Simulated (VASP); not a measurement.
## ZrBr: equation of state with PBE

The system is ZrBr.

```
Zr Br
1.0
     3.45439    0.00000    0.00000
    -1.72719    2.99159    0.00000
     0.00000    0.00000    9.98886
Zr Br
2 2
Direct
  0.33333 0.66667 0.37652
  0.66667 0.33333 0.62348
  0.33333 0.66667 0.81742
  0.66667 0.33333 0.18258
```

The cell comes from a database or a generator and needn't be the stable form of this composition.

* Program: VASP 6.6.1
* Task: equation of state
* Functional: PBE
* Potentials or basis: VASP PAW PBE potentials, release 64 (Zr_sv, Br)
* Cutoff: 520 eV
* k mesh: 9 × 9 × 3
* Occupations: fermi-dirac, width 0.05 eV
* Spin: no spin polarisation
* Further INCAR settings: ALGO = Normal; EDIFF = 1e-07; NBANDS = 27

```json
{"Equilibrium volume": "25.94 Å³/atom", "Bulk modulus at fixed shape and positions": "71 GPa", "Pressure derivative of the bulk modulus": "4.2"}
```

Energy against volume, from the lowest point:
| volume (Å³/atom) | energy (meV/atom) |
| --- | --- |
| 24.258 | 27.20 |
| 24.774 | 12.53 |
| 25.290 | 3.65 |
| 25.806 | 0.00 |
| 26.323 | 1.07 |
| 26.839 | 6.37 |
| 27.355 | 15.51 |

All runs of the series together: 6.8 min on 1 thread of AMD EPYC 9R45 (Zen 5), with other jobs on the host.

Caveat: the cell was scaled at fixed shape and fractional positions, which overstates the stiffness of a crystal with free parameters, most of all of layers and chains; this functional lacks dispersion, which binds the layers, so the pressure and a relaxed spacing across them are unreliable.
